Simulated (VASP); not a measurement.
# YS (Fm-3m) in VASP: settings compared, part 5 of 7

VASP 6.6.1.

### Step 63. Equation of state, PBE, 20.03 Å³/atom

File INCAR:

```
PREC = Normal ; ENCUT = 450
EDIFF = 1E-4 ; ISMEAR = 0
SIGMA = 0.05 ; LREAL = Auto
LASPH = T ; NELM = 100
ALGO = Normal ; ISIF = 2
LWAVE = F ; LCHARG = F
GGA = PE ; ADDGRID = F
```

File KPOINTS:

```
Automatic mesh
0
Gamma
  6 6 6
```

File POSCAR:

```
YS
1.0
    0.0000000000      2.7159344687      2.7159344687
    2.7159344687      0.0000000000      2.7159344687
    2.7159344687      2.7159344687      0.0000000000
Y S
1 1
Direct
    0.5000000000      0.5000000000      0.5000000000
    0.0000000000      0.0000000000      0.0000000000
```

Potentials or basis: VASP PAW PBE potentials, release 64 (Y_sv, S).

Started as:

```
$ cat potpaw_PBE.64/Y_sv/POTCAR potpaw_PBE.64/S/POTCAR > POTCAR
$ mpirun -np 1 vasp_std > vasp.out
```

It used 4.8 s of CPU time on 1 thread of Intel(R) Xeon(R) Platinum 8488C (Sapphire Rapids), on a shared host, which was overloaded at the time.

The run converged, but some of its settings lie outside the range that counts as converged, so its numbers aren't taken as properties of the crystal.

Results:

| Quantity | Value |
| --- | --- |
| Free energy | -14.5900 eV |
| Pressure | 5.4 GPa |
| Band gap on the k mesh | none (metal or under the smearing width) |

### Step 64. Equation of state, PBE, 21.27 Å³/atom

INCAR is that of step 63.

KPOINTS is that of step 63.

File POSCAR:

```
YS
1.0
    0.0000000000      2.7708166183      2.7708166183
    2.7708166183      0.0000000000      2.7708166183
    2.7708166183      2.7708166183      0.0000000000
Y S
1 1
Direct
    0.5000000000      0.5000000000      0.5000000000
    0.0000000000      0.0000000000      0.0000000000
```

Started as:

```
$ cat potpaw_PBE.64/Y_sv/POTCAR potpaw_PBE.64/S/POTCAR > POTCAR
$ mpirun -np 1 vasp_std > vasp.out
```

It used 5 s of CPU time on 1 thread of Intel(R) Xeon(R) Platinum 8488C (Sapphire Rapids) (shared host), which was overloaded at the time.

These settings aren't checked as converged: the numbers below hold their error.

What came out:

| Quantity | Value |
| --- | --- |
| Free energy | -14.6238 eV |
| Pressure | -0.7 GPa |
| Band gap on the k mesh | none (metal or under the smearing width) |

### Step 65. Equation of state, PBE, 20.03 Å³/atom

File INCAR:

```
PREC = Accurate ; ENCUT = 350
EDIFF = 1E-6 ; ISMEAR = 0
SIGMA = 0.05 ; LREAL = F
LASPH = T ; NELM = 100
ALGO = Normal ; ISIF = 2
LWAVE = F ; LCHARG = F
GGA = PE ; ADDGRID = F
```

File KPOINTS:

```
Automatic mesh
0
Gamma
  7 7 7
```

File POSCAR:

```
YS
1.0
    0.0000000000      2.7159344687      2.7159344687
    2.7159344687      0.0000000000      2.7159344687
    2.7159344687      2.7159344687      0.0000000000
Y S
1 1
Direct
    0.5000000000      0.5000000000      0.5000000000
    0.0000000000      0.0000000000      0.0000000000
```

Started as:

```
$ cat potpaw_PBE.64/Y_sv/POTCAR potpaw_PBE.64/S/POTCAR > POTCAR
$ mpirun -np 1 vasp_std > vasp.out
```

It used 5.7 s of CPU time on 1 thread of Intel(R) Xeon(R) Platinum 8488C (Sapphire Rapids) (shared host), which was overloaded at the time.

These settings aren't checked as converged: the numbers below hold their error.

Results:

```
Free energy            : -14.5472 eV
Pressure               : 5.6 GPa
Band gap on the k mesh : none (metal or under the smearing width)
```

### Step 66. Equation of state, PBE, 21.27 Å³/atom

INCAR is that of step 65.

KPOINTS is that of step 65.

File POSCAR:

```
YS
1.0
    0.0000000000      2.7708166183      2.7708166183
    2.7708166183      0.0000000000      2.7708166183
    2.7708166183      2.7708166183      0.0000000000
Y S
1 1
Direct
    0.5000000000      0.5000000000      0.5000000000
    0.0000000000      0.0000000000      0.0000000000
```

Potentials or basis: VASP PAW PBE potentials, release 64 (Y_sv, S).

Started as:

```
$ cat potpaw_PBE.64/Y_sv/POTCAR potpaw_PBE.64/S/POTCAR > POTCAR
$ mpirun -np 1 vasp_std > vasp.out
```

It used 5.8 s of CPU time on 1 thread of Intel(R) Xeon(R) Platinum 8488C (Sapphire Rapids) (shared host), which was overloaded at the time.

These settings aren't checked as converged: the numbers below hold their error.

What came out:

* Free energy: -14.5837 eV
* Pressure: -0.7 GPa
* Band gap on the k mesh: none (metal or under the smearing width)

### Step 67. Equation of state, PBE, 20.03 Å³/atom

INCAR: that of step 66 with these lines changed.

```diff
@@ -1,2 +1,2 @@
-PREC = Accurate ; ENCUT = 350
+PREC = Accurate ; ENCUT = 700
 EDIFF = 1E-6 ; ISMEAR = 0
```

File KPOINTS:

```
Automatic mesh
0
Gamma
  5 5 5
```

File POSCAR:

```
YS
1.0
    0.0000000000      2.7159344687      2.7159344687
    2.7159344687      0.0000000000      2.7159344687
    2.7159344687      2.7159344687      0.0000000000
Y S
1 1
Direct
    0.5000000000      0.5000000000      0.5000000000
    0.0000000000      0.0000000000      0.0000000000
```

Started as:

```
$ cat potpaw_PBE.64/Y_sv/POTCAR potpaw_PBE.64/S/POTCAR > POTCAR
$ mpirun -np 1 vasp_std > vasp.out
```

Run time: 18 s. Hardware: 1 thread of Intel Xeon Platinum 8488C (Sapphire Rapids), shared host; peak memory 0.22 GiB.

The run converged, but some of its settings lie outside the range that counts as converged, so its numbers aren't taken as properties of the crystal.

Results:

| Item | Value |
| --- | --- |
| Free energy | -14.5659 eV |
| Pressure | 5.5 GPa |
| Band gap on the k mesh | none (metal or under the smearing width) |

Caveat: the k mesh is coarse (spacing up to 0.40 Å⁻¹), so the values aren't converged.

### Step 68. Equation of state, PBE, 21.27 Å³/atom

INCAR is that of step 67.

KPOINTS is that of step 67.

File POSCAR:

```
YS
1.0
    0.0000000000      2.7708166183      2.7708166183
    2.7708166183      0.0000000000      2.7708166183
    2.7708166183      2.7708166183      0.0000000000
Y S
1 1
Direct
    0.5000000000      0.5000000000      0.5000000000
    0.0000000000      0.0000000000      0.0000000000
```

Started as:

```
$ cat potpaw_PBE.64/Y_sv/POTCAR potpaw_PBE.64/S/POTCAR > POTCAR
$ mpirun -np 1 vasp_std > vasp.out
```

It took 17 s on 1 thread of Intel Xeon Platinum 8488C (Sapphire Rapids), shared host; peak memory 0.22 GiB.

The run converged, but some of its settings lie outside the range that counts as converged, so its numbers aren't taken as properties of the crystal.

What came out:

* Free energy: -14.6010 eV
* Pressure: -0.7 GPa
* Band gap on the k mesh: none (metal or under the smearing width)

Caveat: the k mesh is coarse (spacing up to 0.39 Å⁻¹), so the values aren't converged.

### Step 69. Equation of state, PBE, 20.03 Å³/atom

INCAR: that of step 68 with these lines changed.

```diff
@@ -1,2 +1,2 @@
-PREC = Accurate ; ENCUT = 700
+PREC = Accurate ; ENCUT = 400
 EDIFF = 1E-6 ; ISMEAR = 0
```

File KPOINTS:

```
Automatic mesh
0
Gamma
  7 7 7
```

File POSCAR:

```
YS
1.0
    0.0000000000      2.7159344687      2.7159344687
    2.7159344687      0.0000000000      2.7159344687
    2.7159344687      2.7159344687      0.0000000000
Y S
1 1
Direct
    0.5000000000      0.5000000000      0.5000000000
    0.0000000000      0.0000000000      0.0000000000
```

Potentials or basis: VASP PAW PBE potentials, release 64 (Y_sv, S).

Started as:

```
$ cat potpaw_PBE.64/Y_sv/POTCAR potpaw_PBE.64/S/POTCAR > POTCAR
$ mpirun -np 1 vasp_std > vasp.out
```

It took 15 s on 1 thread of Intel Xeon Platinum 8488C (Sapphire Rapids), shared host; peak memory 0.16 GiB.

These settings aren't checked as converged: the numbers below hold their error.

What came out:

```
Free energy            : -14.5481 eV
Pressure               : 5.5 GPa
Band gap on the k mesh : none (metal or under the smearing width)
```

### Step 70. Equation of state, PBE, 21.27 Å³/atom

INCAR is that of step 69.

KPOINTS is that of step 69.

File POSCAR:

```
YS
1.0
    0.0000000000      2.7708166183      2.7708166183
    2.7708166183      0.0000000000      2.7708166183
    2.7708166183      2.7708166183      0.0000000000
Y S
1 1
Direct
    0.5000000000      0.5000000000      0.5000000000
    0.0000000000      0.0000000000      0.0000000000
```

Started as:

```
$ cat potpaw_PBE.64/Y_sv/POTCAR potpaw_PBE.64/S/POTCAR > POTCAR
$ mpirun -np 1 vasp_std > vasp.out
```

It took 14 s on 1 thread of Intel Xeon Platinum 8488C (Sapphire Rapids), shared host; peak memory 0.16 GiB.

These settings aren't checked as converged: the numbers below hold their error.

What came out:

* Free energy: -14.5845 eV
* Pressure: -0.7 GPa
* Band gap on the k mesh: none (metal or under the smearing width)

### Step 71. Equation of state, PBE, 20.03 Å³/atom

INCAR: that of step 70 with these lines changed.

```diff
@@ -1,2 +1,2 @@
-PREC = Accurate ; ENCUT = 400
+PREC = Accurate ; ENCUT = 550
 EDIFF = 1E-6 ; ISMEAR = 0
```

File KPOINTS:

```
Automatic mesh
0
Gamma
  6 6 6
```

File POSCAR:

```
YS
1.0
    0.0000000000      2.7159344687      2.7159344687
    2.7159344687      0.0000000000      2.7159344687
    2.7159344687      2.7159344687      0.0000000000
Y S
1 1
Direct
    0.5000000000      0.5000000000      0.5000000000
    0.0000000000      0.0000000000      0.0000000000
```

Started as:

```
$ cat potpaw_PBE.64/Y_sv/POTCAR potpaw_PBE.64/S/POTCAR > POTCAR
$ mpirun -np 1 vasp_std > vasp.out
```

It took 16 s on 1 thread of Intel Xeon Platinum 8488C (Sapphire Rapids), shared host; peak memory 0.18 GiB.

These settings aren't checked as converged: the numbers below hold their error.

Results:

```yaml
Free_energy: -14.5903 eV
Pressure: 5.4 GPa
Band_gap_on_the_k_mesh: none (metal or under the smearing width)
```

### Step 72. Equation of state, PBE, 21.27 Å³/atom

INCAR is that of step 71.

KPOINTS is that of step 71.

File POSCAR:

```
YS
1.0
    0.0000000000      2.7708166183      2.7708166183
    2.7708166183      0.0000000000      2.7708166183
    2.7708166183      2.7708166183      0.0000000000
Y S
1 1
Direct
    0.5000000000      0.5000000000      0.5000000000
    0.0000000000      0.0000000000      0.0000000000
```

Potentials or basis: VASP PAW PBE potentials, release 64 (Y_sv, S).

Started as:

```
$ cat potpaw_PBE.64/Y_sv/POTCAR potpaw_PBE.64/S/POTCAR > POTCAR
$ mpirun -np 1 vasp_std > vasp.out
```

Run time: 17 s. Hardware: 1 thread of Intel Xeon Platinum 8488C (Sapphire Rapids), shared host; peak memory 0.18 GiB.

These settings aren't checked as converged: the numbers below hold their error.

What came out:

| Quantity | Value |
| --- | --- |
| Free energy | -14.6243 eV |
| Pressure | -0.8 GPa |
| Band gap on the k mesh | none (metal or under the smearing width) |

### Step 73. Equation of state, PBE, 20.03 Å³/atom

INCAR: that of step 72 with these lines changed.

```diff
@@ -1,2 +1,2 @@
-PREC = Accurate ; ENCUT = 550
+PREC = Accurate ; ENCUT = 450
 EDIFF = 1E-6 ; ISMEAR = 0
```

File KPOINTS:

```
Automatic mesh
0
Gamma
  7 7 7
```

File POSCAR:

```
YS
1.0
    0.0000000000      2.7159344687      2.7159344687
    2.7159344687      0.0000000000      2.7159344687
    2.7159344687      2.7159344687      0.0000000000
Y S
1 1
Direct
    0.5000000000      0.5000000000      0.5000000000
    0.0000000000      0.0000000000      0.0000000000
```

Started as:

```
$ cat potpaw_PBE.64/Y_sv/POTCAR potpaw_PBE.64/S/POTCAR > POTCAR
$ mpirun -np 1 vasp_std > vasp.out
```

Run time: 14 s. Hardware: 1 thread of Intel Xeon Platinum 8488C (Sapphire Rapids), shared host; peak memory 0.16 GiB.

These settings aren't checked as converged: the numbers below hold their error.

What came out:

| Quantity | Value |
| --- | --- |
| Free energy | -14.5487 eV |
| Pressure | 5.5 GPa |
| Band gap on the k mesh | none (metal or under the smearing width) |

### Step 74. Equation of state, PBE, 21.27 Å³/atom

INCAR is that of step 73.

KPOINTS is that of step 73.

File POSCAR:

```
YS
1.0
    0.0000000000      2.7708166183      2.7708166183
    2.7708166183      0.0000000000      2.7708166183
    2.7708166183      2.7708166183      0.0000000000
Y S
1 1
Direct
    0.5000000000      0.5000000000      0.5000000000
    0.0000000000      0.0000000000      0.0000000000
```

Started as:

```
$ cat potpaw_PBE.64/Y_sv/POTCAR potpaw_PBE.64/S/POTCAR > POTCAR
$ mpirun -np 1 vasp_std > vasp.out
```

Run time: 13 s. Hardware: 1 thread of Intel Xeon Platinum 8488C (Sapphire Rapids), shared host; peak memory 0.16 GiB.

These settings aren't checked as converged: the numbers below hold their error.

Results:

* Free energy: -14.5849 eV
* Pressure: -0.7 GPa
* Band gap on the k mesh: none (metal or under the smearing width)

### Step 75. Equation of state, PBE, 20.03 Å³/atom

INCAR: that of step 74 with these lines changed.

```diff
@@ -1,2 +1,2 @@
-PREC = Accurate ; ENCUT = 450
+PREC = Accurate ; ENCUT = 250
 EDIFF = 1E-6 ; ISMEAR = 0
```

File KPOINTS:

```
Automatic mesh
0
Gamma
  10 10 10
```

File POSCAR:

```
YS
1.0
    0.0000000000      2.7159344687      2.7159344687
    2.7159344687      0.0000000000      2.7159344687
    2.7159344687      2.7159344687      0.0000000000
Y S
1 1
Direct
    0.5000000000      0.5000000000      0.5000000000
    0.0000000000      0.0000000000      0.0000000000
```

Potentials or basis: VASP PAW PBE potentials, release 64 (Y_sv, S).

Started as:

```
$ cat potpaw_PBE.64/Y_sv/POTCAR potpaw_PBE.64/S/POTCAR > POTCAR
$ mpirun -np 1 vasp_std > vasp.out
```

Wall time 12 s (1 thread of Intel Xeon Platinum 8488C (Sapphire Rapids), shared host); peak memory 0.13 GiB.

The run converged, but a check on its numbers failed (symmetry, net force, bounds or a known fault of this set-up), so they aren't taken as properties of the crystal.

Caveat: the cutoff lies under the usual one of these potentials, so the numbers hold a large basis-set error.

### Step 76. Equation of state, PBE, 21.27 Å³/atom

INCAR is that of step 75.

KPOINTS is that of step 75.

File POSCAR:

```
YS
1.0
    0.0000000000      2.7708166183      2.7708166183
    2.7708166183      0.0000000000      2.7708166183
    2.7708166183      2.7708166183      0.0000000000
Y S
1 1
Direct
    0.5000000000      0.5000000000      0.5000000000
    0.0000000000      0.0000000000      0.0000000000
```

Started as:

```
$ cat potpaw_PBE.64/Y_sv/POTCAR potpaw_PBE.64/S/POTCAR > POTCAR
$ mpirun -np 1 vasp_std > vasp.out
```

Run time: 12 s. Hardware: 1 thread of Intel Xeon Platinum 8488C (Sapphire Rapids), shared host; peak memory 0.13 GiB.

The run converged, but a check on its numbers failed (symmetry, net force, bounds or a known fault of this set-up), so they aren't taken as properties of the crystal.

Caveat: the cutoff lies under the usual one of these potentials, so the numbers hold a large basis-set error.

### Step 77. Equation of state, PBE, 20.03 Å³/atom

INCAR: that of step 76 with these lines changed.

```diff
@@ -1,2 +1,2 @@
-PREC = Accurate ; ENCUT = 250
+PREC = Accurate ; ENCUT = 700
 EDIFF = 1E-6 ; ISMEAR = 0
```

File KPOINTS:

```
Automatic mesh
0
Gamma
  6 6 6
```

File POSCAR:

```
YS
1.0
    0.0000000000      2.7159344687      2.7159344687
    2.7159344687      0.0000000000      2.7159344687
    2.7159344687      2.7159344687      0.0000000000
Y S
1 1
Direct
    0.5000000000      0.5000000000      0.5000000000
    0.0000000000      0.0000000000      0.0000000000
```

Started as:

```
$ cat potpaw_PBE.64/Y_sv/POTCAR potpaw_PBE.64/S/POTCAR > POTCAR
$ mpirun -np 1 vasp_std > vasp.out
```

Wall time 17 s (1 thread of Intel Xeon Platinum 8488C (Sapphire Rapids), shared host); peak memory 0.23 GiB.

These settings aren't checked as converged: the numbers below hold their error.

What came out:

| Item | Value |
| --- | --- |
| Free energy | -14.5905 eV |
| Pressure | 5.5 GPa |
| Band gap on the k mesh | none (metal or under the smearing width) |

### Step 78. Equation of state, PBE, 21.27 Å³/atom

INCAR is that of step 77.

KPOINTS is that of step 77.

File POSCAR:

```
YS
1.0
    0.0000000000      2.7708166183      2.7708166183
    2.7708166183      0.0000000000      2.7708166183
    2.7708166183      2.7708166183      0.0000000000
Y S
1 1
Direct
    0.5000000000      0.5000000000      0.5000000000
    0.0000000000      0.0000000000      0.0000000000
```

Potentials or basis: VASP PAW PBE potentials, release 64 (Y_sv, S).

Started as:

```
$ cat potpaw_PBE.64/Y_sv/POTCAR potpaw_PBE.64/S/POTCAR > POTCAR
$ mpirun -np 1 vasp_std > vasp.out
```

Wall time 16 s (1 thread of Intel Xeon Platinum 8488C (Sapphire Rapids), shared host); peak memory 0.22 GiB.

The run converged, but some of its settings lie outside the range that counts as converged, so its numbers aren't taken as properties of the crystal.

What came out:

| Quantity | Value |
| --- | --- |
| Free energy | -14.6246 eV |
| Pressure | -0.8 GPa |
| Band gap on the k mesh | none (metal or under the smearing width) |

### Step 79. Equation of state, PBE, 20.03 Å³/atom

INCAR: that of step 78 with these lines changed.

```diff
@@ -1,2 +1,2 @@
-PREC = Accurate ; ENCUT = 700
+PREC = Accurate ; ENCUT = 550
 EDIFF = 1E-6 ; ISMEAR = 0
```

File KPOINTS:

```
Automatic mesh
0
Gamma
  7 7 7
```

File POSCAR:

```
YS
1.0
    0.0000000000      2.7159344687      2.7159344687
    2.7159344687      0.0000000000      2.7159344687
    2.7159344687      2.7159344687      0.0000000000
Y S
1 1
Direct
    0.5000000000      0.5000000000      0.5000000000
    0.0000000000      0.0000000000      0.0000000000
```

Started as:

```
$ cat potpaw_PBE.64/Y_sv/POTCAR potpaw_PBE.64/S/POTCAR > POTCAR
$ mpirun -np 1 vasp_std > vasp.out
```

Run time: 16 s. Hardware: 1 thread of Intel Xeon Platinum 8488C (Sapphire Rapids), shared host; peak memory 0.18 GiB.

The run converged, but some of its settings lie outside the range that counts as converged, so its numbers aren't taken as properties of the crystal.

Results:

| Property | Result |
| --- | --- |
| Free energy | -14.5491 eV |
| Pressure | 5.6 GPa |
| Band gap on the k mesh | none (metal or under the smearing width) |

### Step 80. Equation of state, PBE, 21.27 Å³/atom

INCAR is that of step 79.

KPOINTS is that of step 79.

File POSCAR:

```
YS
1.0
    0.0000000000      2.7708166183      2.7708166183
    2.7708166183      0.0000000000      2.7708166183
    2.7708166183      2.7708166183      0.0000000000
Y S
1 1
Direct
    0.5000000000      0.5000000000      0.5000000000
    0.0000000000      0.0000000000      0.0000000000
```

Started as:

```
$ cat potpaw_PBE.64/Y_sv/POTCAR potpaw_PBE.64/S/POTCAR > POTCAR
$ mpirun -np 1 vasp_std > vasp.out
```

Wall time 16 s (1 thread of Intel Xeon Platinum 8488C (Sapphire Rapids), shared host); peak memory 0.18 GiB.

The run converged, but some of its settings lie outside the range that counts as converged, so its numbers aren't taken as properties of the crystal.

What came out:

| Item | Value |
| --- | --- |
| Free energy | -14.5853 eV |
| Pressure | -0.6 GPa |
| Band gap on the k mesh | none (metal or under the smearing width) |

### Step 81. Equation of state, PBE, 20.03 Å³/atom

INCAR: that of step 80 with these lines changed.

```diff
@@ -1,2 +1,2 @@
-PREC = Accurate ; ENCUT = 550
+PREC = Accurate ; ENCUT = 900
 EDIFF = 1E-6 ; ISMEAR = 0
```

File KPOINTS:

```
Automatic mesh
0
Gamma
  6 6 6
```

File POSCAR:

```
YS
1.0
    0.0000000000      2.7159344687      2.7159344687
    2.7159344687      0.0000000000      2.7159344687
    2.7159344687      2.7159344687      0.0000000000
Y S
1 1
Direct
    0.5000000000      0.5000000000      0.5000000000
    0.0000000000      0.0000000000      0.0000000000
```

Potentials or basis: VASP PAW PBE potentials, release 64 (Y_sv, S).

Started as:

```
$ cat potpaw_PBE.64/Y_sv/POTCAR potpaw_PBE.64/S/POTCAR > POTCAR
$ mpirun -np 1 vasp_std > vasp.out
```

It took 25 s on 1 thread of Intel Xeon Platinum 8488C (Sapphire Rapids), shared host; peak memory 0.26 GiB.

These settings aren't checked as converged: the numbers below hold their error.

Results:

```yaml
Free_energy: -14.5905 eV
Pressure: 5.5 GPa
Band_gap_on_the_k_mesh: none (metal or under the smearing width)
```

### Step 82. Equation of state, PBE, 21.27 Å³/atom

INCAR is that of step 81.

KPOINTS is that of step 81.

File POSCAR:

```
YS
1.0
    0.0000000000      2.7708166183      2.7708166183
    2.7708166183      0.0000000000      2.7708166183
    2.7708166183      2.7708166183      0.0000000000
Y S
1 1
Direct
    0.5000000000      0.5000000000      0.5000000000
    0.0000000000      0.0000000000      0.0000000000
```

Started as:

```
$ cat potpaw_PBE.64/Y_sv/POTCAR potpaw_PBE.64/S/POTCAR > POTCAR
$ mpirun -np 1 vasp_std > vasp.out
```

Wall time 24 s (1 thread of Intel Xeon Platinum 8488C (Sapphire Rapids), shared host); peak memory 0.27 GiB.

These settings aren't checked as converged: the numbers below hold their error.

What came out:

```
Free energy            : -14.6246 eV
Pressure               : -0.8 GPa
Band gap on the k mesh : none (metal or under the smearing width)
```

### Step 83. Equation of state, PBE, 20.03 Å³/atom

INCAR: that of step 82 with these lines changed.

```diff
@@ -1,2 +1,2 @@
-PREC = Accurate ; ENCUT = 900
+PREC = Accurate ; ENCUT = 350
 EDIFF = 1E-6 ; ISMEAR = 0
```

File KPOINTS:

```
Automatic mesh
0
Gamma
  10 10 10
```

File POSCAR:

```
YS
1.0
    0.0000000000      2.7159344687      2.7159344687
    2.7159344687      0.0000000000      2.7159344687
    2.7159344687      2.7159344687      0.0000000000
Y S
1 1
Direct
    0.5000000000      0.5000000000      0.5000000000
    0.0000000000      0.0000000000      0.0000000000
```

Started as:

```
$ cat potpaw_PBE.64/Y_sv/POTCAR potpaw_PBE.64/S/POTCAR > POTCAR
$ mpirun -np 1 vasp_std > vasp.out
```

Run time: 12 s. Hardware: 1 thread of Intel Xeon Platinum 8488C (Sapphire Rapids), shared host; peak memory 0.14 GiB.

The run converged, but some of its settings lie outside the range that counts as converged, so its numbers aren't taken as properties of the crystal.

What came out:

* Free energy: -14.5545 eV
* Pressure: 5.5 GPa
* Band gap on the k mesh: none (metal or under the smearing width)

[end of part 5 of 7]
